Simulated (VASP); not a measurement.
# Be2Ag (Fd-3m) in VASP: single point with PBEsol

Aim: the single point of Be2Ag with PBEsol.

Everything below comes from runs of VASP 6.6.1. Logs are shortened: lines on timing, memory, paths and dates and some standing lists are left out, and cuts for length are marked.

**1. The cell of the first run**

It takes space group Fd-3m (No. 227, cubic). The conventional cell has a = 6.373 Å, b = 6.373 Å, c = 6.373 Å, α = 90.00°, β = 90.00°, γ = 90.00°. Within 3.5 Å of Ag (site symmetry -43m) lie 12 Be at 2.64 Å and 4 Ag at 2.76 Å. Within 3.0 Å of Be (site symmetry -3m) lie 6 Be at 2.25 Å and 6 Ag at 2.64 Å.

**2. Single point, PBEsol**

Input file INCAR:

```
PREC = Accurate
ENCUT = 520
EDIFF = 1E-6
ISMEAR = -1
SIGMA = 0.0437
LREAL = F
LASPH = T
NELM = 60
ALGO = Normal
ISIF = 2
LWAVE = F
LCHARG = F
GGA = PS
NBANDS = 24
```

Input file KPOINTS:

```
regular mesh
0
Gamma
  9 9 9
```

Input file POSCAR:

```
Be2Ag
1.0
    0.0000000000      3.1866730000      3.1866730000
    3.1866730000      0.0000000000      3.1866730000
    3.1866730000      3.1866730000      0.0000000000
Ag Be
2 4
Direct
    0.0000000000      0.0000000000      0.0000000000
    0.2500000000      0.2500000000      0.2500000000
    0.6250000000      0.6250000000      0.6250000000
    0.1250000000      0.6250000000      0.6250000000
    0.6250000000      0.6250000000      0.1250000000
    0.6250000000      0.1250000000      0.6250000000
```

Potentials or basis: VASP PAW PBE potentials, release 64 (Ag, Be).

On the command line:

```
cat potpaw_PBE.64/Ag/POTCAR potpaw_PBE.64/Be/POTCAR > POTCAR
mpirun -np 1 vasp_std > vasp.out
```

OUTCAR:

```text
PREC = Accurate
   ENCUT = 520
   EDIFF = 1E-6
   ISMEAR = -1
   LREAL = F
   LASPH = T
   NELM = 60
   ISIF = 2
   GGA = PS

 ion  position               nearest neighbor table
   1  0.000  0.000  0.000-   5 2.64   6 2.64   4 2.64   5 2.64   3 2.64   4 2.64   6 2.64   3 2.64
                             3 2.64   4 2.64   5 2.64   6 2.64   2 2.76   2 2.76   2 2.76   2 2.76
   2  0.250  0.250  0.250-   3 2.64   4 2.64   6 2.64   4 2.64   5 2.64   5 2.64   6 2.64   4 2.64
                             5 2.64   3 2.64   6 2.64   3 2.64   1 2.76   1 2.76   1 2.76   1 2.76
   3  0.625  0.625  0.625-   4 2.25   5 2.25   6 2.25   5 2.25   6 2.25   4 2.25   1 2.64   2 2.64
                             1 2.64   2 2.64   1 2.64   2 2.64
   4  0.125  0.625  0.625-   3 2.25   5 2.25   6 2.25   3 2.25   5 2.25   6 2.25   2 2.64   1 2.64
                             2 2.64   1 2.64   1 2.64   2 2.64
   5  0.625  0.625  0.125-   3 2.25   3 2.25   4 2.25   6 2.25   6 2.25   4 2.25   1 2.64   2 2.64
                             1 2.64   2 2.64   1 2.64   2 2.64
   6  0.625  0.125  0.625-   3 2.25   5 2.25   3 2.25   4 2.25   5 2.25   4 2.25   1 2.64   2 2.64
                             1 2.64   2 2.64   1 2.64   2 2.64

  LATTYP: Found a face centered cubic cell.
 ALAT       =     6.3733460000

  Lattice vectors:

 A1 = (   0.0000000000,   3.1866730000,   3.1866730000)
 A2 = (   3.1866730000,   0.0000000000,   3.1866730000)
 A3 = (   3.1866730000,   3.1866730000,   0.0000000000)

Analysis of symmetry for initial positions (statically):
=====================================================================
 Subroutine PRICEL returns:
 Original cell was already a primitive cell.

 Routine SETGRP: Setting up the symmetry group for a
 face centered cubic supercell.

 Subroutine GETGRP returns: Found 48 space group operations
 (whereof 24 operations were pure point group operations)
 out of a pool of 48 trial point group operations.

The static configuration has the point symmetry T_d .
 The point group associated with its full space group is O_h .

Analysis of symmetry for dynamics (positions and initial velocities):
=====================================================================
 Subroutine PRICEL returns:
 Original cell was already a primitive cell.

 Routine SETGRP: Setting up the symmetry group for a
 face centered cubic supercell.

 Subroutine GETGRP returns: Found 48 space group operations
 (whereof 24 operations were pure point group operations)
 out of a pool of 48 trial point group operations.

The dynamic configuration has the point symmetry T_d .
 The point group associated with its full space group is O_h .

 Subroutine INISYM returns: Found 48 space group operations
 (whereof 24 operations are pure point group operations),
 and found     1 'primitive' translations

----------------------------------------------------------------------------------------

                                     Primitive cell

  volume of cell :      64.7206

  direct lattice vectors                    reciprocal lattice vectors
     0.000000000  3.186673000  3.186673000    -0.156903454  0.156903454  0.156903454
     3.186673000  0.000000000  3.186673000     0.156903454 -0.156903454  0.156903454
     3.186673000  3.186673000  0.000000000     0.156903454  0.156903454 -0.156903454

  length of vectors
     4.506636175  4.506636175  4.506636175     0.271764754  0.271764754  0.271764754

  position of ions in fractional coordinates (direct lattice)
     0.000000000  0.000000000  0.000000000
     0.250000000  0.250000000  0.250000000
     0.625000000  0.625000000  0.625000000
     0.125000000  0.625000000  0.625000000
     0.625000000  0.625000000  0.125000000
     0.625000000  0.125000000  0.625000000

  ion indices of the primitive-cell ions
   primitive index   ion index
                 1           1
                 2           2
                 3           3
                 4           4
                 5           5
                 6           6

----------------------------------------------------------------------------------------

 KPOINTS: regular mesh

Automatic generation of k-mesh.
 Grid dimensions read from file:
 generate k-points for:    9    9    9

 Generating k-lattice:

  Cartesian coordinates                     Fractional coordinates (reciprocal lattice)
    -0.017433717  0.017433717  0.017433717     0.111111111  0.000000000  0.000000000
     0.017433717 -0.017433717  0.017433717     0.000000000  0.111111111  0.000000000
     0.017433717  0.017433717 -0.017433717     0.000000000  0.000000000  0.111111111

  Length of vectors
     0.030196084  0.030196084  0.030196084

  Shift w.r.t. Gamma in fractional coordinates (k-lattice)
     0.000000000  0.000000000  0.000000000

 Subroutine IBZKPT returns following result:
 ===========================================

 Found     35 irreducible k-points:

 Following reciprocal coordinates:
            Coordinates               Weight
  0.000000  0.000000  0.000000      1.000000
  0.111111  0.000000  0.000000      8.000000
  0.222222  0.000000  0.000000      8.000000
  0.333333  0.000000  0.000000      8.000000
  0.444444  0.000000  0.000000      8.000000
  0.111111  0.111111  0.000000      6.000000
[... 16 lines left out ...]
 -0.333333  0.333333  0.000000     12.000000
  0.444444  0.444444  0.000000      6.000000
 [... further k-points ...]
   k-points           NKPTS =     35   k-points in BZ     NKDIM =     35   number of bands    NBANDS=     24
   number of dos      NEDOS =    301   number of ions     NIONS =      6
   total plane-waves  NPLWV =  46656
   dimension x,y,z NGX =    36 NGY =   36 NGZ =   36
   dimension x,y,z NGXF=    72 NGYF=   72 NGZF=   72
   ions per type =               2   4
   NGX,Y,Z   is equivalent  to a cutoff of  13.28, 13.28, 13.28 a.u.
   NGXF,Y,Z  is equivalent  to a cutoff of  26.56, 26.56, 26.56 a.u.
 SYSTEM =  unknown system
   PREC   = accura    normal or accurate (medium, high low for compatibility)
   ISTART =      0    job   : 0-new  1-cont  2-samecut
   ICHARG =      2    charge: 1-file 2-atom 10-const
   ISPIN  =      1    spin polarized calculation?
   LNONCOLLINEAR =      F non collinear calculations
   LSORBIT =      F    spin-orbit coupling
   LASPH  =      T    aspherical Exc in radial PAW
   ENCUT  =  520.0 eV  38.22 Ry    6.18 a.u.   8.38  8.38  8.38*2*pi/ulx,y,z
   NELM   =     60;   NELMIN=  2; NELMDL= -5     # of ELM steps
   EDIFF  = 0.1E-05   stopping-criterion for ELM
   LREAL  =      F    real-space projection
   EDIFFG = 0.1E-04   stopping-criterion for IOM
   NSW    =      0    number of steps for IOM
   IBRION =     -1    ionic relax: 0-MD 1-quasi-New 2-CG
   NFREE  =      0    steps in history (QN), initial steepest desc. (CG)
   ISIF   =      2    stress and relaxation
   ISYM   =      2    0-nonsym 1-usesym 2-fastsym
   POTIM  = 0.5000    time-step for ionic-motion
   TEBEG  =    0.0;   TEEND  =   0.0 temperature during run
   PSTRESS=    0.0 pullay stress
   NELECT =      30.0000    total number of electrons
   NUPDOWN=      -1.0000    fix difference up-down
   EMIN   =  10.00;   EMAX   =-10.00  energy-range for DOS
   EFERMI =   0.00;   METHOD = LEGACY
   ISMEAR =    -1;   SIGMA  =   0.04  broadening in eV -4-tet -1-fermi 0-gaus
   EFERMI_NEDOS =   21; number of points for ismear=-14 and -15
   IALGO  =     38    algorithm
   IMIX   =      4    mixing-type and parameters
     AMIX     =   0.40;   BMIX     =  1.00
     AMIX_MAG =   1.60;   BMIX_MAG =  1.00
  volume/ion in A,a.u.               =      10.79        72.79
  Fermi-wavevector in a.u.,A,eV,Ry     =   1.266974  2.394234 21.840391  1.605223
  Thomas-Fermi vector in A             =   2.400147
   LORBIT       =      0    0 simple, 1 ext, 2 COOP (PROOUT), +10 PAW based schemes
   GGA     = PS    functional components
   LHFCALC =     F    Hartree Fock is set to
   AEXX    =    0.0000 exact exchange contribution
   IVDW    =     0    specifies the selected vdW correction
   LEPSILON=     F    determine dielectric tensor
   LRPA    =     F    only Hartree local field effects (RPA)
 non-spin polarized calculation
  energy-cutoff  :      520.00
  volume of cell :       64.72
 maximum number of plane-waves:      1807
 NGX is ok and might be reduce to    36
   NGX = 17   NGY = 17   NGZ = 17

 number of electron      30.0000003 magnetization

 Free energy of the ion-electron system (eV)
  ---------------------------------------------------
  ext. energy  EPLUGINS =         0.00000000
  ---------------------------------------------------
  free energy    TOTEN  =       -22.78417761 eV

  energy without entropy =      -22.77806789  energy(sigma->0) =      -22.78112275

 E-fermi :   8.1588     XC(G=0): -11.6729

 val. band max:        8.1383141606   @ k =   0.4444   0.3333   0.1111
 cond. band min:       8.2454261904   @ k =   0.1111   0.1111   0.0000
 fundamental gap:      0.1071120298
 Fermi energy:         8.1588132600

 k-point     1 :       0.0000    0.0000    0.0000
  band No.  band energies     occupation
      1      -1.8950      2.00000
      2       1.4010      2.00000
      3       1.4010      2.00000
      4       1.8919      2.00000
      5       1.8919      2.00000
      6       1.8919      2.00000
[... 16 lines left out ...]
     23      13.5231      0.00000
     24      13.5231      0.00000

 k-point     2 :       0.1111    0.0000    0.0000
  band No.  band energies     occupation
      1      -1.7691      2.00000
      2       1.4004      2.00000
      3       1.4004      2.00000
      4       1.8415      2.00000
      5       1.9242      2.00000
      6       1.9242      2.00000
[... 16 lines left out ...]
     23      14.5683      0.00000
     24      14.5683      0.00000

 k-point     3 :       0.2222    0.0000    0.0000
  band No.  band energies     occupation
      1      -1.4014      2.00000
      2       1.4111      2.00000
      3       1.4111      2.00000
      4       1.7955      2.00000
      5       1.9423      2.00000
      6       1.9459      2.00000
[... 16 lines left out ...]
     23      16.1363      0.00000
     24      16.1363      0.00000
[... 514 lines left out ...]
 k-point    23 :      -0.3333    0.3333    0.0000
  band No.  band energies     occupation
      1       0.3422      2.00000
      2       0.8134      2.00000
      3       1.2663      2.00000
      4       1.5850      2.00000
      5       1.9583      2.00000
      6       2.4091      2.00000
[... 16 lines left out ...]
     23      17.5356      0.00000
     24      17.9524      0.00000

 k-point    24 :       0.4444    0.4444    0.0000
  band No.  band energies     occupation
      1       0.2728      2.00000
      2       0.5841      2.00000
      3       1.4346      2.00000
      4       1.9194      2.00000
      5       1.9194      2.00000
      6       1.9963      2.00000
[... 16 lines left out ...]
     23      17.6900      0.00000
     24      18.5631      0.00000

 [... further k-points ...]
[... 5 lines left out ...]
  --------------------------------------------------------------------------------------
  -------------------------------------------------------------------------------------
  Total       -0.8245938     -0.8245938     -0.8245938     -0.0000000     -0.0000000      0.0000000
  in kB      -20.4130618    -20.4130618    -20.4130618     -0.0000000     -0.0000000      0.0000000
  external PRESSURE =     -20.4130618 kB  Pullay stress =       0.0000000 kB

 VOLUME and BASIS-vectors are now :
 -----------------------------------------------------------------------------
  energy-cutoff  :      520.00
  volume of cell :       64.72
      direct lattice vectors                 reciprocal lattice vectors
     0.000000000  3.186673000  3.186673000    -0.156903454  0.156903454  0.156903454
     3.186673000  0.000000000  3.186673000     0.156903454 -0.156903454  0.156903454
     3.186673000  3.186673000  0.000000000     0.156903454  0.156903454 -0.156903454

 POSITION                                       TOTAL-FORCE (eV/Angst)
 -----------------------------------------------------------------------------------
      0.00000      0.00000      0.00000        -0.000000      0.000000     -0.000000
      1.59334      1.59334      1.59334         0.000000     -0.000000      0.000000
      3.98334      3.98334      3.98334         0.000000      0.000000      0.000000
      3.98334      2.39000      2.39000         0.000000      0.000000      0.000000
      2.39000      2.39000      3.98334         0.000000      0.000000      0.000000
      2.39000      3.98334      2.39000         0.000000      0.000000      0.000000
 -----------------------------------------------------------------------------------
    total drift:                                0.000000     -0.000000     -0.000000

  FREE ENERGIE OF THE ION-ELECTRON SYSTEM (eV)
  ---------------------------------------------------
  free  energy   TOTEN  =       -22.7841776119 eV

  energy  without entropy=      -22.7780678893  energy(sigma->0) =      -22.78112275
```

It took 50 s on 1 thread of Intel Xeon Platinum 8259CL at 2.50GHz (Skylake/Cascade Lake), shared host; peak memory 0.22 GiB.

What came out:

```yaml
Free_energy: -22.7842 eV
Pressure: -2.0 GPa
Band_gap_on_the_k_mesh: zero (band 15 reaches 8.88 eV, above the bottom of band 16 at 6.79 eV)
```

Caveat: the PAW data sets were made with another functional, which shifts forces and pressure a little.
